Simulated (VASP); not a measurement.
Here is a VASP 6.6.1 calculation.

INCAR

```
SYSTEM = KMnF3
PREC = Accurate
ENCUT = 520
EDIFF = 1E-6
ISMEAR = 0
SIGMA = 0.05
LREAL = .FALSE.
LASPH = .TRUE.
NELM = 150
ALGO = Normal
ISIF = 2
LWAVE = .FALSE.
LCHARG = .FALSE.
ISPIN = 2
MAGMOM = 0 4 0 0 0
LORBIT = 11
LMAXMIX = 4
GGA = PE
NBANDS = 34
```

Contents of KPOINTS:

```
Automatic mesh
0
G
  5 5 5
  0 0 0
```

Contents of POSCAR:

```
KMnF3
1.0
    4.1868998500      0.0000000000      0.0000000000
    0.0000000000      4.1868998500      0.0000000000
    0.0000000000      0.0000000000      4.1868998500
K Mn F
1 1 3
Direct
    0.5000000000      0.5000000000      0.5000000000
    0.0000000000      0.0000000000      0.0000000000
    0.5000000000      0.0000000000      0.0000000000
    0.0000000000      0.5000000000      0.0000000000
    0.0000000000      0.0000000000      0.5000000000
```

Potentials or basis: VASP PAW PBE potentials, release 64 (K_sv, Mn_pv, F).

Launch:

```bash
$ cat potpaw_PBE.64/K_sv/POTCAR potpaw_PBE.64/Mn_pv/POTCAR potpaw_PBE.64/F/POTCAR > POTCAR
$ mpirun -np 1 vasp_std > vasp.out
```

**Question.** Estimate the pressure.

**Answer.** 3.2 GPa.

**Question.** Estimate the net moment.

**Answer.** 5.00 μB per cell.

Caveat: a cell with one magnetic atom can't hold antiferromagnetic order, which such compounds often take.

The PBE single point behind this (5 atoms in its input) needed 24 s of wall time on one MPI rank of AMD EPYC 9R45 (Zen 5). The host was shared, so the time is rough.
